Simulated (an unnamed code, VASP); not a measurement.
# In4Te3 (Pnnm) in two plane-wave programs, part 2 of 3

Aim: how closely do two programs agree when they are given the same cell, functional and k mesh? Of the first pair: The structure shown is the start of the unnamed-code relaxation below; VASP solves that cell, so the two are compared at the walk's first step.

VASP 6.6.1 and the unnamed code.

So far: Set-up; the unnamed code: relaxation, PBE.

## 3. VASP: single point, PBE, start cell, pair 1

Level of this step: PBE; plane waves and PAW (In_d, Te) (VASP).

The same cell, functional, mesh and smearing now go to VASP, with its own data sets.

Lines of VASP's logs that name or quote its potential files are left out.

Contents of INCAR:

```
SYSTEM = In4Te3
PREC = Accurate
ENCUT = 400
EDIFF = 1E-06
NELM = 120
ISMEAR = -1
SIGMA = 0.05
LREAL = .FALSE.
ALGO = Normal
GGA = PE
NBANDS = 164
LORBIT = 11
LWAVE = .FALSE.
LCHARG = .FALSE.
ISIF = 2
LASPH = .TRUE.
GGA_COMPAT = .FALSE.
EFERMI = MIDGAP
KPAR = 4
```

Contents of POSCAR:

```
In4Te3
1.0
   12.9743430000      0.0000000000      0.0000000000
    0.0000000000     16.0088450000      0.0000000000
    0.0000000000      0.0000000000      4.4725270000
In Te
16 12
Direct
    0.6540839486      0.2850281048      0.0000000559
    0.3459160514      0.7149718952      0.0000000559
    0.4730840128      0.1864126519      0.0000000559
    0.6080875540      0.5721691196      0.0000000559
    0.1540839486      0.2149718952      0.5000000559
    0.8919124460      0.0721691196      0.5000000559
    0.3543630880      0.0401675293      0.0000000559
    0.8459160514      0.7850281048      0.5000000559
    0.1456369120      0.5401675292      0.5000000559
    0.5269159872      0.8135873481      0.0000000559
    0.8543630879      0.4598324708      0.5000000559
    0.6456369120      0.9598324708      0.0000000559
    0.1080875540      0.9278308804      0.5000000559
    0.9730840128      0.3135873481      0.5000000559
    0.0269159872      0.6864126519      0.5000000559
    0.3919124460      0.4278308804      0.0000000559
    0.3520812768      0.9287326631      0.5000000559
    0.8608612590      0.2245751177      0.0000000559
    0.8520812768      0.5712673369      0.0000000559
    0.1419896368      0.0985751627      0.0000000559
    0.1391387409      0.7754248823      0.0000000559
    0.6479187232      0.0712673369      0.5000000559
    0.3608612590      0.2754248823      0.5000000559
    0.6419896368      0.4014248373      0.5000000559
    0.8580103632      0.9014248373      0.0000000559
    0.1479187231      0.4287326631      0.0000000559
    0.3580103632      0.5985751627      0.5000000559
    0.6391387410      0.7245751177      0.5000000559
```

Contents of KPOINTS:

```
Automatic mesh
0
Gamma
3 3 9
0 0 0
```

Potentials, in the order of the species: In_d and Te (PBE family, release 64).

Run with:

```sh
mpirun -np 4 vasp_std
```

Numbers of over 12 decimals in the logs are rounded to 6 here.

Log:

```text
[banner, memory and clock lines left out]
running    4 mpi-ranks, on    1 nodes
 distrk:  each k-point on    1 cores,    4 groups
 distr:  one band on    1 cores,    1 groups

 POSCAR found type information on POSCAR InTe
 POSCAR found :  2 types and      28 ions
|                                                                             |
|               ----> ADVICE to this user running VASP <----                  |
|                                                                             |
|     You have a (more or less) 'large supercell' and for larger cells it     |
|     might be more efficient to use real-space projection operators.         |
|     Therefore, try LREAL= Auto in the INCAR file.                           |
|     Mind: For very accurate calculation, you might also keep the            |
|     reciprocal projection scheme (i.e. LREAL=.FALSE.).                      |
|                                                                             |

 LDA part: xc-table for (Slater+PW92), standard interpolation
 POSCAR, INCAR and KPOINTS ok, starting setup
 FFT: planning ... GRIDC
 FFT: planning ... GRID_SOFT
 FFT: planning ... GRID
 WAVECAR not read
 entering main loop
       N       E                     dE             d eps       ncg     rms          rms(c)
DAV:   1     0.277207328820E+04    0.27721E+04   -0.10247E+05  6632   0.157E+03
DAV:   2     0.364928918738E+03   -0.24071E+04   -0.23597E+04  6568   0.443E+02
DAV:   3    -0.492683452031E+02   -0.41420E+03   -0.39584E+03  7420   0.203E+02
DAV:   4    -0.858551887790E+02   -0.36587E+02   -0.35964E+02  7672   0.574E+01
DAV:   5    -0.877194169263E+02   -0.18642E+01   -0.18555E+01  8232   0.113E+01    0.186E+01
DAV:   6    -0.866427356718E+02    0.10767E+01   -0.25097E+00  9064   0.803E+00    0.111E+01
DAV:   7    -0.865886065198E+02    0.54129E-01   -0.21157E+00  8792   0.498E+00    0.255E+00
DAV:   8    -0.865686808178E+02    0.19926E-01   -0.26569E-01  8384   0.266E+00    0.203E+00
DAV:   9    -0.865723069735E+02   -0.36262E-02   -0.48431E-02  8296   0.938E-01    0.698E-01
DAV:  10    -0.865741270013E+02   -0.18200E-02   -0.55797E-03  8608   0.559E-01    0.284E-01
DAV:  11    -0.865744397411E+02   -0.31274E-03   -0.12277E-03  9240   0.157E-01    0.155E-01
DAV:  12    -0.865745161262E+02   -0.76385E-04   -0.42048E-04  8576   0.909E-02    0.601E-02
DAV:  13    -0.865745156232E+02    0.50306E-06   -0.53405E-05  8792   0.387E-02    0.421E-02
DAV:  14    -0.865745197764E+02   -0.41532E-05   -0.28178E-05  6672   0.277E-02    0.107E-02
DAV:  15    -0.865745199419E+02   -0.16547E-06   -0.37086E-06  5584   0.111E-02
   1 F= -.86574520E+02 E0= -.86573586E+02  d E =-.186768E-02
```

OUTCAR, selected parts (step 3):

```text
ion  position               nearest neighbor table
   1  0.654  0.285  0.000-   3 2.83  18 2.85  24 2.92  24 2.92
   2  0.346  0.715  0.000-  10 2.83  21 2.85  27 2.92  27 2.92
   3  0.473  0.186  0.000-   7 2.80   1 2.83  23 3.03  23 3.03  22 3.68  22 3.68  16 4.01
   4  0.608  0.572  0.000-  19 3.17  28 3.33  28 3.33  24 3.56  24 3.56  16 3.63  10 4.01
   5  0.154  0.215  0.500-  14 2.83  23 2.85  20 2.92  20 2.92
   6  0.892  0.072  0.500-  22 3.17  18 3.33  18 3.33  25 3.56  25 3.56  13 3.63  14 4.01
   7  0.354  0.040  0.000-   3 2.80  17 2.86  17 2.86  20 2.91  12 3.99
   8  0.846  0.785  0.500-  15 2.83  28 2.85  25 2.92  25 2.92
   9  0.146  0.540  0.500-  15 2.80  26 2.86  26 2.86  27 2.91  11 3.99
  10  0.527  0.814  0.000-  12 2.80   2 2.83  28 3.03  28 3.03  17 3.68  17 3.68   4 4.01
  11  0.854  0.460  0.500-  14 2.80  19 2.86  19 2.86  24 2.91   9 3.99
  12  0.646  0.960  0.000-  10 2.80  22 2.86  22 2.86  25 2.91   7 3.99
  13  0.108  0.928  0.500-  17 3.17  21 3.33  21 3.33  20 3.56  20 3.56   6 3.63  15 4.01
  14  0.973  0.314  0.500-  11 2.80   5 2.83  18 3.03  18 3.03  26 3.68  26 3.68   6 4.01
  15  0.027  0.686  0.500-   9 2.80   8 2.83  21 3.03  21 3.03  19 3.68  19 3.68  13 4.01
  16  0.392  0.428  0.000-  26 3.17  23 3.33  23 3.33  27 3.56  27 3.56   4 3.63   3 4.01
  17  0.352  0.929  0.500-   7 2.86   7 2.86  13 3.17  10 3.68  10 3.68
  18  0.861  0.225  0.000-   1 2.85  14 3.03  14 3.03   6 3.33   6 3.33
  19  0.852  0.571  0.000-  11 2.86  11 2.86   4 3.17  15 3.68  15 3.68
  20  0.142  0.099  0.000-   7 2.91   5 2.92   5 2.92  13 3.56  13 3.56
  21  0.139  0.775  0.000-   2 2.85  15 3.03  15 3.03  13 3.33  13 3.33
  22  0.648  0.071  0.500-  12 2.86  12 2.86   6 3.17   3 3.68   3 3.68
  23  0.361  0.275  0.500-   5 2.85   3 3.03   3 3.03  16 3.33  16 3.33
  24  0.642  0.401  0.500-  11 2.91   1 2.92   1 2.92   4 3.56   4 3.56
  25  0.858  0.901  0.000-  12 2.91   8 2.92   8 2.92   6 3.56   6 3.56
  26  0.148  0.429  0.000-   9 2.86   9 2.86  16 3.17  14 3.68  14 3.68
  27  0.358  0.599  0.500-   9 2.91   2 2.92   2 2.92  16 3.56  16 3.56
  28  0.639  0.725  0.500-   8 2.85  10 3.03  10 3.03   4 3.33   4 3.33

  LATTYP: Found a simple orthorhombic cell.
 ALAT       =     4.4725270000
 B/A-ratio  =     2.9008976357
 C/A-ratio  =     3.5793735846

 Subroutine GETGRP returns: Found  8 space group operations
 (whereof  4 operations were pure point group operations)

The static configuration has the point symmetry C_2h.
 The point group associated with its full space group is D_2h.

 Found     20 irreducible k-points:

   k-points           NKPTS =     20   k-points in BZ     NKDIM =     20   number of bands    NBANDS=    164

   dimension x,y,z NGX =    90 NGY =  108 NGZ =   30
   dimension x,y,z NGXF=   180 NGYF=  216 NGZF=   60

   ENCUT  =  400.0 eV  29.40 Ry    5.42 a.u.  21.16 26.11  7.29*2*pi/ulx,y,z

   NELECT =     280.0000    total number of electrons

 k-points in reciprocal lattice and weights: Automatic mesh
   0.00000000  0.00000000  0.00000000       0.012
   0.33333333  0.00000000  0.00000000       0.025
   0.00000000  0.33333333  0.00000000       0.025
   0.33333333  0.33333333  0.00000000       0.049
   0.00000000  0.00000000  0.11111111       0.025
   0.33333333  0.00000000  0.11111111       0.049
   0.00000000  0.33333333  0.11111111       0.049
   0.33333333  0.33333333  0.11111111       0.099
   0.00000000  0.00000000  0.22222222       0.025
[...]
0.00000000  0.33333333  0.44444444       0.049
   0.33333333  0.33333333  0.44444444       0.099

 average (electrostatic) potential at core
       1 -96.0878       2 -96.0878       3 -95.9126       4 -95.6422       5 -96.0878
       6 -95.6422       7 -96.0080       8 -96.0878       9 -96.0080      10 -95.9126
      11 -96.0080      12 -96.0080      13 -95.6422      14 -95.9126      15 -95.9126
      16 -95.6422      17 -88.7761      18 -88.9275      19 -88.7761      20 -89.0002
      21 -88.9275      22 -88.7761      23 -88.9275      24 -89.0002      25 -89.0002
      26 -88.7761      27 -89.0002      28 -88.9275

 E-fermi :   5.4338

 k-point     1 :       0.0000    0.0000    0.0000
  band No.  band energies     occupation
    ...
    136       4.7545      2.00000
    137       4.8791      1.99997
    138       5.0358      1.99930
    139       5.1017      1.99739
    140       5.3198      1.81451
    141       5.5163      0.32239
    142       5.7378      0.00457
    143       6.3895      0.00000
    144       6.4208      0.00000
    145       6.4569      0.00000
    ...

 k-point     2 :       0.3333    0.0000    0.0000
  band No.  band energies     occupation
    ...
    136       4.7842      2.00000
    137       4.8651      1.99998
    138       4.9763      1.99979
    139       5.0663      1.99872
    140       5.2420      1.95774
    141       5.8991      0.00018
    142       5.9202      0.00012
    143       6.2973      0.00000
    144       6.3766      0.00000
    145       6.8791      0.00000
    ...

 k-point     3 :       0.0000    0.3333    0.0000
  band No.  band energies     occupation
    ...
    136       4.8398      1.99999
    137       4.9404      1.99990
    138       4.9724      1.99980
    139       4.9812      1.99977
    140       5.1296      1.99545
    141       5.8185      0.00091
    142       6.1136      0.00000
    143       6.1385      0.00000
    144       6.2455      0.00000
    145       6.4678      0.00000
    ...

  Total        5.5816844      5.7104488      5.2009214      0.0000000      0.0000000      0.0000000
  in kB        9.6267016      9.8487810      8.9700017      0.0000000      0.0000000      0.0000000
  external PRESSURE =       9.4818281 kB  Pullay stress =       0.0000000 kB

  energy-cutoff  :      400.00
  volume of cell :      928.96
      direct lattice vectors                 reciprocal lattice vectors
    12.974343000  0.000000000  0.000000000     0.077075194  0.000000000  0.000000000
     0.000000000 16.008845000  0.000000000     0.000000000  0.062465468  0.000000000
     0.000000000  0.000000000  4.472527000     0.000000000  0.000000000  0.223587247

 POSITION                                       TOTAL-FORCE (eV/Angst)
 -----------------------------------------------------------------------------------
      8.48631      4.56297      0.00000         0.025841     -0.013517      0.000000
      4.48803     11.44587      0.00000        -0.025841      0.013517      0.000000
      6.13795      2.98425      0.00000         0.021875     -0.030254      0.000000
      7.88954      9.15977      0.00000        -0.063342     -0.038254      0.000000
      1.99914      3.44145      2.23626         0.025841      0.013517      0.000000
     11.57198      1.15534      2.23626         0.063342     -0.038254      0.000000
      4.59763      0.64304      0.00000         0.026479     -0.000645      0.000000
     10.97521     12.56739      2.23626        -0.025841     -0.013517      0.000000
      1.88954      8.64746      2.23626        -0.026479     -0.000645      0.000000
      6.83639     13.02459      0.00000        -0.021875      0.030254      0.000000
     11.08480      7.36139      2.23626         0.026479      0.000645      0.000000
      8.37671     15.36581      0.00000        -0.026479      0.000645      0.000000
      1.40236     14.85350      2.23626        -0.063342      0.038254      0.000000
     12.62513      5.02017      2.23626         0.021875      0.030254      0.000000
      0.34922     10.98867      2.23626        -0.021875     -0.030254      0.000000
      5.08481      6.84908      0.00000         0.063342      0.038254      0.000000
      4.56802     14.86794      2.23626         0.071457     -0.164647      0.000000
     11.16911      3.59519      0.00000         0.069641     -0.095988      0.000000
     11.05519      9.14533      0.00000         0.071457      0.164647      0.000000
      1.84222      1.57807      0.00000        -0.161455     -0.111247      0.000000
      1.80523     12.41366      0.00000        -0.069641      0.095988      0.000000
      8.40632      1.14091      2.23626        -0.071457      0.164647      0.000000
      4.68194      4.40923      2.23626         0.069641      0.095988      0.000000
      8.32939      6.42635      2.23626        -0.161455      0.111247      0.000000
     11.13212     14.43077      0.00000         0.161455      0.111247      0.000000
      1.91915      6.86351      0.00000        -0.071457     -0.164647      0.000000
      4.64495      9.58250      2.23626         0.161455     -0.111247      0.000000
      8.29241     11.59961      2.23626        -0.069641     -0.095988      0.000000
 -----------------------------------------------------------------------------------
    total drift:                                0.000001     -0.000001     -0.001318

  FREE ENERGIE OF THE ION-ELECTRON SYSTEM (eV)
  ---------------------------------------------------
  free  energy   TOTEN  =       -86.5745199419 eV

  energy  without entropy=      -86.5726522660  energy(sigma->0) =      -86.57358610

 total charge
# of ion       s       p       d       tot
------------------------------------------
    1        0.907   0.585   9.865  11.357
    2        0.907   0.585   9.865  11.357
    3        0.944   0.560   9.854  11.358
    4        1.129   0.272   9.848  11.250
    5        0.907   0.585   9.865  11.357
    6        1.129   0.272   9.848  11.250
    7        0.900   0.606   9.867  11.374
    8        0.907   0.585   9.865  11.357
    9        0.900   0.606   9.867  11.374
   10        0.944   0.560   9.854  11.358
   11        0.900   0.606   9.867  11.374
   12        0.900   0.606   9.867  11.374
   13        1.129   0.272   9.848  11.250
   14        0.944   0.560   9.854  11.358
   15        0.944   0.560   9.854  11.358
   16        1.129   0.272   9.848  11.250
   17        1.378   1.989   0.020   3.387
   18        1.375   1.993   0.021   3.389
   19        1.378   1.989   0.020   3.387
   20        1.378   1.991   0.023   3.391
   21        1.375   1.993   0.021   3.389
   22        1.378   1.989   0.020   3.387
   23        1.375   1.993   0.021   3.389
   24        1.378   1.991   0.023   3.391
   25        1.378   1.991   0.023   3.391
   26        1.378   1.989   0.020   3.387
   27        1.378   1.991   0.023   3.391
   28        1.375   1.993   0.021   3.389
--------------------------------------------------
tot         32.044  31.983 157.993 222.020

[... 3 further parts left out ...]
```

The run ends at a pressure of 0.95 GPa, with forces up to 0.20 eV/Å.

## 4. Side by side

Known differences besides the potentials themselves: the data sets hold 400 valence electrons in the unnamed code (on its default PAW (the set named soft_2) files) and 280 in VASP; the cutoff is 420 eV in the unnamed code and 400 eV in VASP. Total energies have different zeros and are not compared.

Forces on 8 of the 28 atoms, those with the largest forces and the largest differences (eV/Å; atoms numbered as in POSCAR):

```tsv
atom	unnamed code x, y, z	VASP x, y, z
Te17	0.068, -0.158, 0.000	0.071, -0.165, 0.000
Te19	0.068, 0.158, 0.000	0.071, 0.165, 0.000
Te20	-0.156, -0.107, 0.000	-0.161, -0.111, 0.000
Te22	-0.068, 0.158, 0.000	-0.071, 0.165, 0.000
Te24	-0.156, 0.107, 0.000	-0.161, 0.111, 0.000
Te25	0.156, 0.107, 0.000	0.161, 0.111, 0.000
Te26	-0.068, -0.158, 0.000	-0.071, -0.165, 0.000
Te27	0.156, -0.107, 0.000	0.161, -0.111, 0.000
```

The forces differ by 3.5 meV/Å r.m.s., which is 5.3 % of the r.m.s. force of 0.067 eV/Å (both taken over all components).

## 5. The unnamed code: relaxation, PBE

This run makes the geometry at which the two programs are then compared. The cell compared in this pair holds 948.17 Å³, against 928.96 Å³ for the pair before.

The structure compared here is the end of the unnamed-code relaxation.

This is the run of step 2 again, met here at its other cell.

(Continued in part 3 of 3.)

[Lines on the potential files, build, host, timing and source positions are cut from VASP's logs without a mark.]

[Logs are printed without paths, hosts, clocks, repeated set-up lines and the standing remarks that a program may print on its own settings, such as how far it seeks lower states.]

[Hosts, paths, dates, database ids (printed as entryN), source tags and the programs' standing remarks are cut or masked in the printed files.]

[VASP runs that did not converge can be left out without a line of their own.]
